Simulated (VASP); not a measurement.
# ZnPt3 (Pm-3m) in VASP: single point with r2SCAN

Aim: the single point of ZnPt3 with r2SCAN.

Program: VASP 6.6.1. These are calculated values, not measurements. Logs are shortened: lines on timing, memory, paths and dates and some standing lists are left out, and cuts for length are marked.

## (1) The cell of the first run

Symmetry: Pm-3m, No. 221, cubic system. The conventional cell has a = 3.816 Å, b = 3.816 Å, c = 3.816 Å, α = 90.00°, β = 90.00°, γ = 90.00°. Within 3.6 Å of Zn (site symmetry m-3m) lie 12 Pt at 2.70 Å. Within 3.6 Å of Pt (site symmetry 4/mmm) lie 4 Zn at 2.70 Å and 8 Pt at 2.70 Å.

## (2) Single point, r2SCAN (13.89 Å³/atom)

POSCAR

```
ZnPt3
1.0
    3.8156061716      0.0000000000      0.0000000000
    0.0000000000      3.8156061716      0.0000000000
    0.0000000000      0.0000000000      3.8156061716
Zn Pt
1 3
Direct
    0.0000000000      0.0000000000      0.0000000000
    0.0000000000      0.5000000000      0.5000000000
    0.5000000000      0.0000000000      0.5000000000
    0.5000000000      0.5000000000      0.0000000000
```

INCAR.step1

```
PREC     = Accurate       # precision mode
ENCUT    = 630            # plane-wave cutoff, eV
ISMEAR   = 0              # smearing method
SIGMA    = 0.1            # smearing width, eV
LREAL    = F              # projectors in reciprocal space
LASPH    = T              # aspherical terms in the spheres
NELM     = 120            # most SCF steps
NBANDS   = 41             # bands
GGA      = PE             # functional
ALGO     = Normal         # electronic algorithm
EDIFF    = 1E-5           # SCF threshold, eV
LWAVE    = T              # write WAVECAR
LCHARG   = F              # write CHGCAR
GGA_COMPAT= F
```

INCAR.step2

```
PREC     = Accurate       # precision mode
ENCUT    = 630            # plane-wave cutoff, eV
EDIFF    = 1E-6           # SCF threshold, eV
ISMEAR   = 0              # smearing method
SIGMA    = 0.1            # smearing width, eV
LREAL    = F              # projectors in reciprocal space
LASPH    = T              # aspherical terms in the spheres
NELM     = 120            # most SCF steps
ALGO     = Normal         # electronic algorithm
ISIF     = 2              # what is computed and relaxed
LWAVE    = F              # write WAVECAR
LCHARG   = F              # write CHGCAR
METAGGA  = R2SCAN         # meta-GGA
LMIXTAU  = T            
NBANDS   = 41             # bands
ISTART   = 1            
GGA_COMPAT= F
```

KPOINTS

```
Automatic mesh
0
Gamma
  12 12 12
```

Potentials or basis: VASP PAW PBE potentials, release 64 (Zn, Pt_sv_GW).

On the command line:

```bash
$ cat potpaw_PBE.64/Zn/POTCAR potpaw_PBE.64/Pt_sv_GW/POTCAR > POTCAR
$ cp INCAR.step1 INCAR
$ mpirun -np 1 vasp_std > vasp.out
$ cp INCAR.step2 INCAR
$ mpirun -np 1 vasp_std > vasp.out
```

OUTCAR:

```text
PREC = Accurate
   ENCUT = 630
   EDIFF = 1E-6
   ISMEAR = 0
   LREAL = F
   LASPH = T
   NELM = 120
   ISIF = 2
   METAGGA = R2SCAN
   ISTART = 1

 ion  position               nearest neighbor table
   1  0.000  0.000  0.000-   2 2.70   3 2.70   4 2.70   2 2.70   3 2.70   2 2.70   4 2.70   2 2.70
                             3 2.70   4 2.70   3 2.70   4 2.70
   2  0.000  0.500  0.500-   1 2.70   3 2.70   4 2.70   1 2.70   4 2.70   1 2.70   3 2.70   1 2.70
                             3 2.70   4 2.70   4 2.70   3 2.70
   3  0.500  0.000  0.500-   1 2.70   2 2.70   4 2.70   1 2.70   4 2.70   2 2.70   4 2.70   4 2.70
                             1 2.70   2 2.70   1 2.70   2 2.70
   4  0.500  0.500  0.000-   1 2.70   2 2.70   3 2.70   2 2.70   3 2.70   1 2.70   3 2.70   3 2.70
                             1 2.70   2 2.70   2 2.70   1 2.70

  LATTYP: Found a simple cubic cell.
 ALAT       =     3.8156061716

  Lattice vectors:

 A1 = (   3.8156061716,   0.0000000000,   0.0000000000)
 A2 = (   0.0000000000,   3.8156061716,   0.0000000000)
 A3 = (   0.0000000000,   0.0000000000,   3.8156061716)

Analysis of symmetry for initial positions (statically):
=====================================================================
 Subroutine PRICEL returns:
 Original cell was already a primitive cell.

 Routine SETGRP: Setting up the symmetry group for a
 simple cubic supercell.

 Subroutine GETGRP returns: Found 48 space group operations
 (whereof 48 operations were pure point group operations)
 out of a pool of 48 trial point group operations.

The static configuration has the point symmetry O_h .

Analysis of symmetry for dynamics (positions and initial velocities):
=====================================================================
 Subroutine PRICEL returns:
 Original cell was already a primitive cell.

 Routine SETGRP: Setting up the symmetry group for a
 simple cubic supercell.

 Subroutine GETGRP returns: Found 48 space group operations
 (whereof 48 operations were pure point group operations)
 out of a pool of 48 trial point group operations.

The dynamic configuration has the point symmetry O_h .

 Subroutine INISYM returns: Found 48 space group operations
 (whereof 48 operations are pure point group operations),
 and found     1 'primitive' translations

----------------------------------------------------------------------------------------

                                     Primitive cell

  volume of cell :      55.5508

  direct lattice vectors                    reciprocal lattice vectors
     3.815606172  0.000000000  0.000000000     0.262081555  0.000000000  0.000000000
     0.000000000  3.815606172  0.000000000     0.000000000  0.262081555  0.000000000
     0.000000000  0.000000000  3.815606172     0.000000000  0.000000000  0.262081555

  length of vectors
     3.815606172  3.815606172  3.815606172     0.262081555  0.262081555  0.262081555

  position of ions in fractional coordinates (direct lattice)
     0.000000000  0.000000000  0.000000000
     0.000000000  0.500000000  0.500000000
     0.500000000  0.000000000  0.500000000
     0.500000000  0.500000000  0.000000000

  ion indices of the primitive-cell ions
   primitive index   ion index
                 1           1
                 2           2
                 3           3
                 4           4

----------------------------------------------------------------------------------------

 KPOINTS: Automatic mesh

Automatic generation of k-mesh.
 Grid dimensions read from file:
 generate k-points for:   12   12   12

 Generating k-lattice:

  Cartesian coordinates                     Fractional coordinates (reciprocal lattice)
     0.021840130  0.000000000  0.000000000     0.083333333  0.000000000  0.000000000
     0.000000000  0.021840130  0.000000000     0.000000000  0.083333333  0.000000000
     0.000000000  0.000000000  0.021840130     0.000000000  0.000000000  0.083333333

  Length of vectors
     0.021840130  0.021840130  0.021840130

  Shift w.r.t. Gamma in fractional coordinates (k-lattice)
     0.000000000  0.000000000  0.000000000

 Subroutine IBZKPT returns following result:
 ===========================================

 Found     84 irreducible k-points:

 Following reciprocal coordinates:
            Coordinates               Weight
  0.000000  0.000000  0.000000      1.000000
  0.083333  0.000000  0.000000      6.000000
  0.166667  0.000000  0.000000      6.000000
  0.250000  0.000000  0.000000      6.000000
  0.333333  0.000000  0.000000      6.000000
  0.416667  0.000000  0.000000      6.000000
[... 16 lines left out ...]
  0.333333  0.333333  0.000000     12.000000
  0.416667  0.333333  0.000000     24.000000
 [... further k-points ...]
   k-points           NKPTS =     84   k-points in BZ     NKDIM =     84   number of bands    NBANDS=     41
   number of dos      NEDOS =    301   number of ions     NIONS =      4
   total plane-waves  NPLWV =  32768
   dimension x,y,z NGX =    32 NGY =   32 NGZ =   32
   dimension x,y,z NGXF=    64 NGYF=   64 NGZF=   64
   ions per type =               1   3
   NGX,Y,Z   is equivalent  to a cutoff of  13.94, 13.94, 13.94 a.u.
   NGXF,Y,Z  is equivalent  to a cutoff of  27.88, 27.88, 27.88 a.u.
 SYSTEM =  unknown system
   PREC   = accura    normal or accurate (medium, high low for compatibility)
   ISTART =      1    job   : 0-new  1-cont  2-samecut
   ICHARG =      0    charge: 1-file 2-atom 10-const
   ISPIN  =      1    spin polarized calculation?
   LNONCOLLINEAR =      F non collinear calculations
   LSORBIT =      F    spin-orbit coupling
   LASPH  =      T    aspherical Exc in radial PAW
   ENCUT  =  630.0 eV  46.30 Ry    6.80 a.u.   7.81  7.81  7.81*2*pi/ulx,y,z
   NELM   =    120;   NELMIN=  2; NELMDL=  0     # of ELM steps
   EDIFF  = 0.1E-05   stopping-criterion for ELM
   LREAL  =      F    real-space projection
[... 7 lines left out ...]
   TEBEG  =    0.0;   TEEND  =   0.0 temperature during run
   PSTRESS=    0.0 pullay stress
   NELECT =      66.0000    total number of electrons
   NUPDOWN=      -1.0000    fix difference up-down
   EMIN   =  10.00;   EMAX   =-10.00  energy-range for DOS
   EFERMI =   0.00;   METHOD = LEGACY
   ISMEAR =     0;   SIGMA  =   0.10  broadening in eV -4-tet -1-fermi 0-gaus
   EFERMI_NEDOS =   21; number of points for ismear=-14 and -15
   IALGO  =     38    algorithm
   IMIX   =      4    mixing-type and parameters
     AMIX     =   0.40;   BMIX     =  1.00
     AMIX_MAG =   1.60;   BMIX_MAG =  1.00
  volume/ion in A,a.u.               =      13.89        93.72
  Fermi-wavevector in a.u.,A,eV,Ry     =   1.733908  3.276610 40.905036  3.006435
  Thomas-Fermi vector in A             =   2.807804
   LORBIT       =      0    0 simple, 1 ext, 2 COOP (PROOUT), +10 PAW based schemes
   METAGGA = R2SCAN    functional components
   LHFCALC =     F    Hartree Fock is set to
   AEXX    =    0.0000 exact exchange contribution
   IVDW    =     0    specifies the selected vdW correction
   LEPSILON=     F    determine dielectric tensor
   LRPA    =     F    only Hartree local field effects (RPA)
 non-spin polarized calculation
 Gauss-broadening in eV      SIGMA  =   0.10
  energy-cutoff  :      630.00
  volume of cell :       55.55
 maximum number of plane-waves:      2012
 NGX is ok and might be reduce to    32
   NGX = 15   NGY = 15   NGZ = 15

 number of electron      65.9999983 magnetization

 Free energy of the ion-electron system (eV)
  ---------------------------------------------------
  ext. energy  EPLUGINS =         0.00000000
  ---------------------------------------------------
  free energy    TOTEN  =      -164.42049572 eV

  energy without entropy =     -164.40527655  energy(sigma->0) =     -164.41288614

 E-fermi :   9.5922     XC(G=0): -15.2274

 val. band max:        9.5837180775   @ k =   0.3333   0.1667   0.1667
 cond. band min:       9.5943810896   @ k =   0.5000   0.5000   0.1667
 fundamental gap:      0.0106630120
 Fermi energy:         9.5921585762

 k-point     1 :       0.0000    0.0000    0.0000
  band No.  band energies     occupation
      1     -91.1664      2.00000
      2     -91.1086      2.00000
      3     -91.1086      2.00000
      4     -45.0062      2.00000
      5     -45.0062      2.00000
      6     -45.0062      2.00000
[... 33 lines left out ...]
     40      20.3534      0.00000
     41      20.3534      0.00000

 k-point     2 :       0.0833    0.0000    0.0000
  band No.  band energies     occupation
      1     -91.1656      2.00000
      2     -91.1098      2.00000
      3     -91.1090      2.00000
      4     -45.0019      2.00000
      5     -45.0019      2.00000
      6     -44.9990      2.00000
[... 33 lines left out ...]
     40      20.4433      0.00000
     41      20.4433      0.00000

 k-point     3 :       0.1667    0.0000    0.0000
  band No.  band energies     occupation
      1     -91.1629      2.00000
      2     -91.1125      2.00000
      3     -91.1092      2.00000
      4     -44.9897      2.00000
      5     -44.9897      2.00000
      6     -44.9777      2.00000
[... 33 lines left out ...]
     40      20.5208      0.00000
     41      20.5208      0.00000

 k-point     4 :       0.2500    0.0000    0.0000
  band No.  band energies     occupation
      1     -91.1589      2.00000
      2     -91.1164      2.00000
      3     -91.1092      2.00000
      4     -44.9713      2.00000
      5     -44.9713      2.00000
      6     -44.9434      2.00000
[... 825 lines left out ...]
     40      20.2510      0.00000
     41      22.3799      0.00000

 k-point    23 :       0.3333    0.3333    0.0000
  band No.  band energies     occupation
      1     -91.1441      2.00000
      2     -91.1236      2.00000
      3     -91.1173      2.00000
      4     -44.9932      2.00000
      5     -44.8846      2.00000
      6     -44.8536      2.00000
[... 33 lines left out ...]
     40      21.0959      0.00000
     41      21.6836      0.00000

 k-point    24 :       0.4167    0.3333    0.0000
  band No.  band energies     occupation
      1     -91.1400      2.00000
      2     -91.1263      2.00000
      3     -91.1186      2.00000
      4     -44.9908      2.00000
      5     -44.8818      2.00000
      6     -44.8612      2.00000
[... 33 lines left out ...]
     40      20.7579      0.00000
     41      21.5332      0.00000

 [... further k-points ...]
[... 5 lines left out ...]
  --------------------------------------------------------------------------------------
  -------------------------------------------------------------------------------------
  Total        5.8333668      5.8333668      5.8333668      0.0000000      0.0000000      0.0000000
  in kB      168.2438650    168.2438650    168.2438650      0.0000000      0.0000000      0.0000000
  external PRESSURE =     168.2438650 kB  Pullay stress =       0.0000000 kB

 VOLUME and BASIS-vectors are now :
 -----------------------------------------------------------------------------
  energy-cutoff  :      630.00
  volume of cell :       55.55
      direct lattice vectors                 reciprocal lattice vectors
     3.815606172  0.000000000  0.000000000     0.262081555  0.000000000  0.000000000
     0.000000000  3.815606172  0.000000000     0.000000000  0.262081555  0.000000000
     0.000000000  0.000000000  3.815606172     0.000000000  0.000000000  0.262081555

 POSITION                                       TOTAL-FORCE (eV/Angst)
 -----------------------------------------------------------------------------------
      0.00000      0.00000      0.00000         0.000000      0.000000      0.000000
      0.00000      1.90780      1.90780         0.000000      0.000000      0.000000
      1.90780      0.00000      1.90780         0.000000      0.000000      0.000000
      1.90780      1.90780      0.00000         0.000000      0.000000      0.000000
 -----------------------------------------------------------------------------------
    total drift:                                0.000000     -0.000000     -0.000000

  FREE ENERGIE OF THE ION-ELECTRON SYSTEM (eV)
  ---------------------------------------------------
  free  energy   TOTEN  =      -164.4204957240 eV

  energy  without entropy=     -164.4052765519  energy(sigma->0) =     -164.41288614
```

It took 9.6 min on 1 thread of Intel Xeon Platinum 8259CL at 2.50GHz (Skylake/Cascade Lake), shared host; peak memory 0.34 GiB.

What came out:

| Quantity | Value |
| --- | --- |
| Free energy | -164.4205 eV |
| Pressure | 16.8 GPa |
| Band gap on the k mesh | zero (bands 33 and 34 overlap by 1.35 eV) |

Levels at points of the mesh, in eV from the Fermi level:
| k point | band 30 | band 31 | band 32 | band 33 | band 34 | band 35 | band 36 | band 37 |
| --- | --- | --- | --- | --- | --- | --- | --- | --- |
| (0.00, 0.00, 0.00) | 0.30 | 0.90 | 0.90 | 0.90 | 1.19 | 1.19 | 1.19 | 8.00 |
| (0.50, 0.00, 0.00) | -2.23 | -2.23 | -2.03 | -0.79 | 0.90 | 5.84 | 7.63 | 7.63 |
| (0.50, 0.50, 0.00) | -2.75 | -1.77 | -1.60 | -1.53 | 0.12 | 2.28 | 2.28 | 8.97 |
| (0.50, 0.50, 0.50) | -1.31 | -1.31 | -1.31 | -0.30 | 0.35 | 0.35 | 0.35 | 5.16 |

Caveat: the cell stands under pressure; the PAW data sets were made with another functional, which shifts forces and pressure a little; spin-orbit coupling is left out, which moves the levels of the heavy elements.
